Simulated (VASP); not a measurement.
Here is a VASP 6.6.1 calculation.

File POSCAR:

```
YScO2
1.0
    1.7932738993      1.0353471685      6.1318140334
   -1.7932738993      1.0353471685      6.1318140334
    0.0000000000     -2.0706943370      6.1318140334
Y Sc O
1 1 2
Direct
    0.5000000000      0.5000000000      0.5000000000
    0.0000000000      0.0000000000      0.0000000000
    0.1099790000      0.1099790000      0.1099790000
    0.8900210000      0.8900210000      0.8900210000
```

INCAR.step1

```
SYSTEM = YScO2
PREC = Accurate
ENCUT = 520
ISMEAR = 0
SIGMA = 0.01
LREAL = .False.
LASPH = .True.
NELM = 100
NBANDS = 25
GGA = PE
ALGO = Normal
EDIFF = 1E-4
LWAVE = .True.
LCHARG = .False.
```

INCAR.step2

```
SYSTEM = YScO2
PREC = Accurate
ENCUT = 520
EDIFF = 1E-6
ISMEAR = 0
SIGMA = 0.01
LREAL = .False.
LASPH = .True.
NELM = 100
ALGO = Normal
ISIF = 2
LWAVE = .False.
LCHARG = .True.
METAGGA = R2SCAN
LMIXTAU = .True.
LELF = .True.
LVHAR = .True.
NBANDS = 25
ISTART = 1
```

File KPOINTS:

```
Automatic mesh
0
Gamma
  12 12 12
  0 0 0
```

Potentials or basis: VASP PAW PBE potentials, release 64 (Y_sv, Sc_sv, O).

The run is started by

```bash
$ cat potpaw_PBE.64/Y_sv/POTCAR potpaw_PBE.64/Sc_sv/POTCAR potpaw_PBE.64/O/POTCAR > POTCAR
$ cp INCAR.step1 INCAR
$ mpirun -np 1 vasp_std > vasp.out
$ cp INCAR.step2 INCAR
$ mpirun -np 1 vasp_std > vasp.out
```

Problem. Estimate the largest force.

Solution. 0.180 eV/Å.

Problem. Estimate the band gap on the k mesh.

Solution. Zero (band 17 reaches 4.41 eV, above the bottom of band 18 at 4.36 eV).

Problem. Predict the pressure.

Solution. -2.2 GPa.

Forces in eV/Å, atoms in the order of the input:
```
Y    0.000  0.000  0.000
Sc   0.000  0.000  0.000
O    0.000  0.000  0.180
O    0.000  0.000 -0.180
```

Caveat: the PAW data sets were made with another functional, which shifts forces and pressure a little.

Time and hardware: the r2SCAN single point behind this (4 atoms in its input) took 42 min on one MPI rank of Intel Xeon Platinum 8259CL (Skylake/Cascade Lake). The host was shared with other jobs.
